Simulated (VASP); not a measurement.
# La2MgGeO6 (R3) in VASP: notebook

The runs below take La2MgGeO6 through single point, with PBE, PBE+U.

Program: VASP 6.6.1. These are calculated values, not measurements. Logs are shortened: lines on timing, memory, paths and dates and some standing lists are left out, and cuts for length are marked.

**1. The crystal as given**

Symmetry: R3, No. 146, trigonal system. Conventional cell: a = 5.501 Å, b = 5.501 Å, c = 13.302 Å, α = 90.00°, β = 90.00°, γ = 120.00°. Around La (site symmetry 3) lie 9 O at 2.43 to 2.79 Å. La (site symmetry 3) is surrounded by 9 O at 2.48 to 2.77 Å. Ge (site symmetry 3) is surrounded by 6 O at 1.85 to 1.86 Å. Mg (site symmetry 3) is surrounded by 6 O at 2.04 to 2.09 Å. O (site symmetry 1) is surrounded by 1 Ge at 1.85 Å and 1 Mg at 2.04 Å. O (site symmetry 1) is surrounded by 1 Ge at 1.86 Å and 1 Mg at 2.09 Å.

**2. Single point, PBE**

INCAR

```
SYSTEM = La2MgGeO6
PREC = Accurate ; ENCUT = 520
EDIFF = 1E-6 ; ISMEAR = -1
SIGMA = 0.1 ; LREAL = .False.
LASPH = .True. ; NELM = 100
ALGO = Normal ; ISIF = 2
LWAVE = .False. ; LCHARG = .False.
GGA = PE ; NBANDS = 48
```

KPOINTS

```
regular mesh
0
Gamma
  4 4 4
  0 0 0
```

POSCAR

```
La2MgGeO6
1.0
    2.7505810000      1.5880470000      4.4340320000
   -2.7505810000      1.5880470000      4.4340320000
    0.0000000000     -3.1760940000      4.4340320000
La Ge Mg O
2 1 1 6
Direct
    0.7520000000      0.7520000000      0.7520000000
    0.2480000000      0.2480000000      0.2480000000
    0.5030000000      0.5030000000      0.5030000000
    0.0000000000      0.0000000000      0.0000000000
    0.6900000000      0.2550000000      0.7890000000
    0.7890000000      0.6900000000      0.2550000000
    0.2550000000      0.7890000000      0.6900000000
    0.2080000000      0.3240000000      0.7350000000
    0.7350000000      0.2080000000      0.3240000000
    0.3240000000      0.7350000000      0.2080000000
```

Potentials or basis: VASP PAW PBE potentials, release 64 (La, Ge_d, Mg, O).

The run is started by

```
$ cat potpaw_PBE.64/La/POTCAR potpaw_PBE.64/Ge_d/POTCAR potpaw_PBE.64/Mg/POTCAR potpaw_PBE.64/O/POTCAR > POTCAR
$ mpirun -np 1 vasp_std > vasp.out
```

OUTCAR:

```text
SYSTEM = La2MgGeO6
   PREC = Accurate
   ENCUT = 520
   EDIFF = 1E-6
   ISMEAR = -1
   LREAL = .False.
   LASPH = .True.
   NELM = 100
   ISIF = 2
   GGA = PE

 ion  position               nearest neighbor table
   1  0.752  0.752  0.752-  10 2.43   9 2.43   8 2.43   6 2.69   7 2.69   5 2.69   6 2.79   5 2.79
                             7 2.79   4 3.30   4 3.37   4 3.37   4 3.37
   2  0.248  0.248  0.248-   5 2.48   7 2.48   6 2.48   8 2.72   9 2.72  10 2.72   8 2.77  10 2.77
                             9 2.77   4 3.30   4 3.37   4 3.37   4 3.37
   3  0.503  0.503  0.503-   6 1.85   5 1.85   7 1.85   8 1.86  10 1.86   9 1.86
   4  0.000  0.000  0.000-   6 2.04   7 2.04   5 2.04   8 2.09   9 2.09  10 2.09   1 3.30   2 3.30
                             1 3.37   2 3.37   1 3.37   1 3.37   2 3.37   2 3.37
   5  0.690  0.255  0.789-   3 1.85   4 2.04   2 2.48   1 2.69   1 2.79
   6  0.789  0.690  0.255-   3 1.85   4 2.04   2 2.48   1 2.69   1 2.79
   7  0.255  0.789  0.690-   3 1.85   4 2.04   2 2.48   1 2.69   1 2.79
   8  0.208  0.324  0.735-   3 1.86   4 2.09   1 2.43   2 2.72   2 2.77
   9  0.735  0.208  0.324-   3 1.86   4 2.09   1 2.43   2 2.72   2 2.77
  10  0.324  0.735  0.208-   3 1.86   4 2.09   1 2.43   2 2.72   2 2.77

  LATTYP: Found a trigonal (rhomboedric) cell.
 ALAT       =     5.4541936974
 COS(alpha) =     0.4913515110

  Lattice vectors:

 A1 = (   2.7505810000,   1.5880470000,   4.4340320000)
 A2 = (  -2.7505810000,   1.5880470000,   4.4340320000)
 A3 = (   0.0000000000,  -3.1760940000,   4.4340320000)

Analysis of symmetry for initial positions (statically):
=====================================================================
 Subroutine PRICEL returns:
 Original cell was already a primitive cell.

 Routine SETGRP: Setting up the symmetry group for a
 trigonal (rhombohedral) supercell.

 Subroutine GETGRP returns: Found  3 space group operations
 (whereof  3 operations were pure point group operations)
 out of a pool of 12 trial point group operations.

The static configuration has the point symmetry C_3 .

Analysis of symmetry for dynamics (positions and initial velocities):
=====================================================================
 Subroutine PRICEL returns:
 Original cell was already a primitive cell.

 Routine SETGRP: Setting up the symmetry group for a
 trigonal (rhombohedral) supercell.

 Subroutine GETGRP returns: Found  3 space group operations
 (whereof  3 operations were pure point group operations)
 out of a pool of 12 trial point group operations.

The dynamic configuration has the point symmetry C_3 .

 Subroutine INISYM returns: Found  3 space group operations
 (whereof  3 operations are pure point group operations),
 and found     1 'primitive' translations

----------------------------------------------------------------------------------------

                                     Primitive cell

  volume of cell :     116.2085

  direct lattice vectors                    reciprocal lattice vectors
     2.750581000  1.588047000  4.434032000     0.181779777  0.104950714  0.075176123
    -2.750581000  1.588047000  4.434032000    -0.181779777  0.104950714  0.075176123
     0.000000000 -3.176094000  4.434032000     0.000000000 -0.209901428  0.075176123

  length of vectors
     5.454193697  5.454193697  5.454192229     0.222957370  0.222957370  0.222957527

  position of ions in fractional coordinates (direct lattice)
     0.752000000  0.752000000  0.752000000
     0.248000000  0.248000000  0.248000000
     0.503000000  0.503000000  0.503000000
     0.000000000  0.000000000  0.000000000
     0.690000000  0.255000000  0.789000000
     0.789000000  0.690000000  0.255000000
     0.255000000  0.789000000  0.690000000
     0.208000000  0.324000000  0.735000000
     0.735000000  0.208000000  0.324000000
     0.324000000  0.735000000  0.208000000

  ion indices of the primitive-cell ions
   primitive index   ion index
                 1           1
                 2           2
                 3           3
                 4           4
                 5           5
                 6           6
                 7           7
                 8           8
                 9           9
                10          10

----------------------------------------------------------------------------------------

 KPOINTS: regular mesh

Automatic generation of k-mesh.
 Grid dimensions read from file:
 generate k-points for:    4    4    4

 Generating k-lattice:

  Cartesian coordinates                     Fractional coordinates (reciprocal lattice)
     0.045444944  0.026237679  0.018794031     0.250000000  0.000000000 -0.000000000
    -0.045444944  0.026237679  0.018794031     0.000000000  0.250000000 -0.000000000
     0.000000000 -0.052475357  0.018794031    -0.000000000 -0.000000000  0.250000000

  Length of vectors
     0.055739343  0.055739343  0.055739382

  Shift w.r.t. Gamma in fractional coordinates (k-lattice)
     0.000000000  0.000000000  0.000000000

 Subroutine IBZKPT returns following result:
 ===========================================

 Found     14 irreducible k-points:

 Following reciprocal coordinates:
            Coordinates               Weight
  0.000000  0.000000  0.000000      1.000000
  0.250000  0.000000  0.000000      6.000000
  0.500000  0.000000  0.000000      3.000000
  0.250000  0.250000  0.000000      6.000000
  0.500000  0.250000 -0.000000      6.000000
  0.500000  0.000000 -0.250000      6.000000
 -0.250000  0.250000  0.000000      6.000000
  0.500000  0.500000  0.000000      3.000000
  0.250000  0.250000  0.250000      2.000000
  0.500000  0.250000  0.250000      6.000000
 -0.250000  0.250000  0.250000      6.000000
  0.500000  0.500000  0.250000      6.000000
 -0.250000  0.500000  0.250000      6.000000
  0.500000  0.500000  0.500000      1.000000
   k-points           NKPTS =     14   k-points in BZ     NKDIM =     14   number of bands    NBANDS=     48
   number of dos      NEDOS =    301   number of ions     NIONS =     10
   total plane-waves  NPLWV =  74088
   dimension x,y,z NGX =    42 NGY =   42 NGZ =   42
   dimension x,y,z NGXF=    84 NGYF=   84 NGZF=   84
   ions per type =               2   1   1   6
   NGX,Y,Z   is equivalent  to a cutoff of  12.80, 12.80, 12.80 a.u.
   NGXF,Y,Z  is equivalent  to a cutoff of  25.60, 25.60, 25.60 a.u.
 SYSTEM =  La2MgGeO6
   PREC   = accura    normal or accurate (medium, high low for compatibility)
   ISTART =      0    job   : 0-new  1-cont  2-samecut
   ICHARG =      2    charge: 1-file 2-atom 10-const
   ISPIN  =      1    spin polarized calculation?
   LNONCOLLINEAR =      F non collinear calculations
   LSORBIT =      F    spin-orbit coupling
   LASPH  =      T    aspherical Exc in radial PAW
   ENCUT  =  520.0 eV  38.22 Ry    6.18 a.u.  10.14 10.14 10.14*2*pi/ulx,y,z
   NELM   =    100;   NELMIN=  2; NELMDL= -5     # of ELM steps
   EDIFF  = 0.1E-05   stopping-criterion for ELM
   LREAL  =      F    real-space projection
   EDIFFG = 0.1E-04   stopping-criterion for IOM
   NSW    =      0    number of steps for IOM
   IBRION =     -1    ionic relax: 0-MD 1-quasi-New 2-CG
   NFREE  =      0    steps in history (QN), initial steepest desc. (CG)
   ISIF   =      2    stress and relaxation
   ISYM   =      2    0-nonsym 1-usesym 2-fastsym
   POTIM  = 0.5000    time-step for ionic-motion
   TEBEG  =    0.0;   TEEND  =   0.0 temperature during run
   PSTRESS=    0.0 pullay stress
   NELECT =      74.0000    total number of electrons
   NUPDOWN=      -1.0000    fix difference up-down
   EMIN   =  10.00;   EMAX   =-10.00  energy-range for DOS
   EFERMI =   0.00;   METHOD = LEGACY
   ISMEAR =    -1;   SIGMA  =   0.10  broadening in eV -4-tet -1-fermi 0-gaus
   EFERMI_NEDOS =   21; number of points for ismear=-14 and -15
   IALGO  =     38    algorithm
   IMIX   =      4    mixing-type and parameters
     AMIX     =   0.40;   BMIX     =  1.00
     AMIX_MAG =   1.60;   BMIX_MAG =  1.00
  volume/ion in A,a.u.               =      11.62        78.42
  Fermi-wavevector in a.u.,A,eV,Ry     =   1.408444  2.661572 26.990058  1.983713
  Thomas-Fermi vector in A             =   2.530601
   LORBIT       =      0    0 simple, 1 ext, 2 COOP (PROOUT), +10 PAW based schemes
   GGA     = PE    functional components
   LHFCALC =     F    Hartree Fock is set to
   AEXX    =    0.0000 exact exchange contribution
   IVDW    =     0    specifies the selected vdW correction
   LEPSILON=     F    determine dielectric tensor
   LRPA    =     F    only Hartree local field effects (RPA)
 non-spin polarized calculation
  energy-cutoff  :      520.00
  volume of cell :      116.21
 maximum number of plane-waves:      3148
 NGX is ok and might be reduce to    42
   NGX = 21   NGY = 21   NGZ = 21

 number of electron      74.0000005 magnetization

 Free energy of the ion-electron system (eV)
  ---------------------------------------------------
  ext. energy  EPLUGINS =         0.00000000
  ---------------------------------------------------
  free energy    TOTEN  =       -73.65857782 eV

  energy without entropy =      -73.65857782  energy(sigma->0) =      -73.65857782

 E-fermi :   8.8664     XC(G=0): -11.5978

 val. band max:        6.7493203141   @ k =   0.5000   0.0000   0.0000
 cond. band min:      10.9572196054   @ k =   0.0000   0.0000   0.0000
 fundamental gap:      4.2078992914
 Fermi energy:         8.8664269528

 k-point     1 :       0.0000    0.0000    0.0000
  band No.  band energies     occupation
      1     -23.5584      2.00000
      2     -23.3012      2.00000
      3     -16.3199      2.00000
      4     -16.3198      2.00000
      5     -16.0339      2.00000
      6     -16.0153      2.00000
[... 40 lines left out ...]
     47      11.7062      0.00000
     48      11.7804      0.00000
[... 661 lines left out ...]
     47      11.6215      0.00000
     48      11.7077      0.00000

------------------------ aborting loop because EDIFF is reached ----------------------------------------

  FORCE on cell =-STRESS in cart. coord.  units (eV):
  Direction    XX          YY          ZZ          XY          YZ          ZX
  --------------------------------------------------------------------------------------
  -------------------------------------------------------------------------------------
  Total        5.0741988      5.0741881      6.1203615      0.0000000      0.0000000     -0.0000000
  in kB       69.9584532     69.9583051     84.3819963      0.0000007      0.0000000     -0.0000000
  external PRESSURE =      74.7662515 kB  Pullay stress =       0.0000000 kB

 VOLUME and BASIS-vectors are now :
 -----------------------------------------------------------------------------
  energy-cutoff  :      520.00
  volume of cell :      116.21
      direct lattice vectors                 reciprocal lattice vectors
     2.750581000  1.588047000  4.434032000     0.181779777  0.104950714  0.075176123
    -2.750581000  1.588047000  4.434032000    -0.181779777  0.104950714  0.075176123
     0.000000000 -3.176094000  4.434032000     0.000000000 -0.209901428  0.075176123

 POSITION                                       TOTAL-FORCE (eV/Angst)
 -----------------------------------------------------------------------------------
      0.00000      0.00000     10.00318         0.000000      0.000000      0.008450
      0.00000      0.00000      3.29892         0.000000      0.000000      0.263959
      0.00000      0.00000      6.69095         0.000000      0.000000     -0.600285
      0.00000      0.00000      0.00000         0.000000     -0.000000      0.281668
      1.19650     -1.00523      7.68861         0.325433     -0.624877      0.987056
      0.27231      1.53882      7.68861         0.378444      0.594272      0.987056
     -1.46881     -0.53358      7.68861        -0.703877      0.030606      0.987056
     -0.31907     -1.48959      5.61792        -0.060043     -1.260443     -0.971653
      1.44956      0.46847      5.61792         1.121599      0.578223     -0.971653
     -1.13049      1.02111      5.61792        -1.061556      0.682221     -0.971653
 -----------------------------------------------------------------------------------
    total drift:                               -0.000014     -0.000003     -0.000018

  FREE ENERGIE OF THE ION-ELECTRON SYSTEM (eV)
  ---------------------------------------------------
  free  energy   TOTEN  =       -73.6585778208 eV

  energy  without entropy=      -73.6585778189  energy(sigma->0) =      -73.65857782
```

It took 88 s on 1 thread of Intel Xeon 6975P-C (Granite Rapids), shared host; peak memory 0.3 GiB.

What came out:

```yaml
Free_energy: -73.6586 eV
Pressure: 7.5 GPa
Largest_force: 1.593 eV/Å
Band_gap_on_the_k_mesh: 4.21 eV, indirect (least direct gap 4.37 eV)
```

Forces in eV/Å, atoms in the order of the input:
```
La   0.000  0.000  0.008
La   0.000  0.000  0.264
Ge   0.000  0.000 -0.600
Mg   0.000  0.000  0.282
O    0.325 -0.625  0.987
O    0.378  0.594  0.987
O   -0.704  0.031  0.987
O   -0.060 -1.260 -0.972
O    1.122  0.578 -0.972
O   -1.062  0.682 -0.972
```

Levels at points of the mesh, in eV from the valence-band top:
| k point | band 35 | band 36 | band 37 | band 38 | band 39 | band 40 |
| --- | --- | --- | --- | --- | --- | --- |
| (0.00, 0.00, 0.00) | -0.32 | -0.32 | -0.16 | 4.21 | 4.21 | 4.56 |
| (0.50, 0.00, 0.00) | -0.40 | -0.38 | 0.00 | 4.46 | 4.49 | 4.57 |
| (0.50, 0.50, 0.00) | -0.83 | -0.76 | -0.01 | 4.51 | 4.51 | 4.53 |
| (0.50, 0.50, 0.50) | -0.73 | -0.54 | -0.54 | 4.55 | 4.55 | 4.56 |

Caveat: spin-orbit coupling is left out, which moves the levels of the heavy elements; forces of over 1 eV/Å show positions far from the minimum, so gaps and moduli don't describe the material at rest. A k mesh can miss the band edges.

**3. Single point, PBE+U**

INCAR

```
SYSTEM = La2MgGeO6
  ALGO = Normal
  EDIFF = 1E-6
  ENCUT = 520
  GGA = PE
  ISIF = 2
  ISMEAR = -1
  LASPH = .True.
  LCHARG = .True.
  LDAU = .True.
  LDAUJ = 0 0 0 0
  LDAUL = 3 -1 -1 -1
  LDAUPRINT = 1
  LDAUTYPE = 2
  LDAUU = 3 0 0 0
  LELF = .True.
  LMAXMIX = 6
  LREAL = .False.
  LVHAR = .True.
  LWAVE = .False.
  NBANDS = 48
  NELM = 150
  PREC = Accurate
  SIGMA = 0.1
```

KPOINTS

```
k-points
0
Gamma
  4 4 4
  0 0 0
```

POSCAR is that of step 2.

Potentials or basis: VASP PAW PBE potentials, release 64 (La, Ge_d, Mg, O).

The run is started by

```
$ cat potpaw_PBE.64/La/POTCAR potpaw_PBE.64/Ge_d/POTCAR potpaw_PBE.64/Mg/POTCAR potpaw_PBE.64/O/POTCAR > POTCAR
$ mpirun -np 1 vasp_std > vasp.out
```

Run time: 86 s. Hardware: 1 thread of Intel Xeon 6975P-C (Granite Rapids), shared host; peak memory 0.3 GiB.

It converged, with:

```
Free energy            : -73.1077 eV
Pressure               : 8.9 GPa
Largest force          : 1.587 eV/Å
Band gap on the k mesh : 4.30 eV, indirect (least direct gap 4.46 eV)
```

Forces in eV/Å, atoms in the order of the input:
```
La   0.000  0.000 -0.020
La   0.000  0.000  0.283
Ge   0.000  0.000 -0.613
Mg   0.000  0.000  0.284
O    0.352 -0.560  0.996
O    0.309  0.585  0.996
O   -0.661 -0.025  0.996
O    0.032 -1.253 -0.974
O    1.069  0.654 -0.974
O   -1.101  0.599 -0.974
```

Stress tensor (GPa, compression positive):
```
8.64 0.00 0.00
0.00 8.64 0.00
0.00 0.00 9.43
```

Levels at points of the mesh, in eV from the valence-band top:
| k point | band 34 | band 35 | band 36 | band 37 | band 38 | band 39 | band 40 | band 41 |
| --- | --- | --- | --- | --- | --- | --- | --- | --- |
| (0.00, 0.00, 0.00) | -0.42 | -0.31 | -0.31 | -0.15 | 4.30 | 4.30 | 5.04 | 5.11 |
| (0.50, 0.00, 0.00) | -0.60 | -0.39 | -0.36 | 0.00 | 5.28 | 5.36 | 5.42 | 5.44 |
| (0.50, 0.50, 0.00) | -0.88 | -0.83 | -0.75 | -0.01 | 5.56 | 5.59 | 5.60 | 5.69 |
| (0.50, 0.50, 0.50) | -0.76 | -0.68 | -0.54 | -0.54 | 5.41 | 5.41 | 5.51 | 5.51 |

Eigenvalues of the final occupation matrices:
```
    site  spin  trace                         eigenvalues
site 1 f     1   0.08  0.01 0.01 0.01 0.01 0.02 0.02 0.02
site 1 f     2   0.08  0.01 0.01 0.01 0.01 0.02 0.02 0.02
site 2 f     1   0.08  0.00 0.01 0.01 0.01 0.02 0.02 0.02
site 2 f     2   0.08  0.00 0.01 0.01 0.01 0.02 0.02 0.02
```

Caveat: spin-orbit coupling is left out, which moves the levels of the heavy elements; forces of over 1 eV/Å show positions far from the minimum, so gaps and moduli don't describe the material at rest.
